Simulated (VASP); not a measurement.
ZrSeS, 3 atoms in the cell. The typed cell holds 3 atoms: a = 3.750 Å, b = 3.750 Å, c = 6.235 Å, α = 90.00°, β = 90.00°, γ = 120.00°. The cell comes from a database or a generator and needn't be the stable form of this composition. The cell isn't the ideal one: grid = ENCUT=900 k=9x9x5 ISMEAR=0 SIGMA=0.02 PREC=Accurate EDIFF=1e-08 LREAL=False ADDGRID=False LASPH=True; atoms moved at random, drawn with an rms of 0.1 Å.

- Program: VASP 6.6.1
- Task: single point
- Functional: r2SCAN
- Potentials or basis: VASP PAW PBE potentials, release 64 (Zr_sv, Se, S)
- Cutoff: 900 eV
- k mesh: 9 × 9 × 5
- Occupations: gaussian, width 0.02 eV
- Spin: no spin polarisation
- Further INCAR settings: ADDGRID = False; ALGO = Normal; EDIFF = 1e-08

Potentials or basis: VASP PAW PBE potentials, release 64 (Zr_sv, Se, S).

The run is started by

```sh
$ cat potpaw_PBE.64/Zr_sv/POTCAR potpaw_PBE.64/Se/POTCAR potpaw_PBE.64/S/POTCAR > POTCAR
$ mpirun -np 1 vasp_std > vasp.out
```

Hardware: 1 thread of Intel(R) Xeon(R) Platinum 8559C (Emerald Rapids), on a shared host.

Estimate the wall time of this run.

Run time: 28 min on 1 thread of Intel(R) Xeon(R) Platinum 8559C (Emerald Rapids), on a shared host, peak memory 0.83 GiB. Counts: scf iterations 22, k points 203.
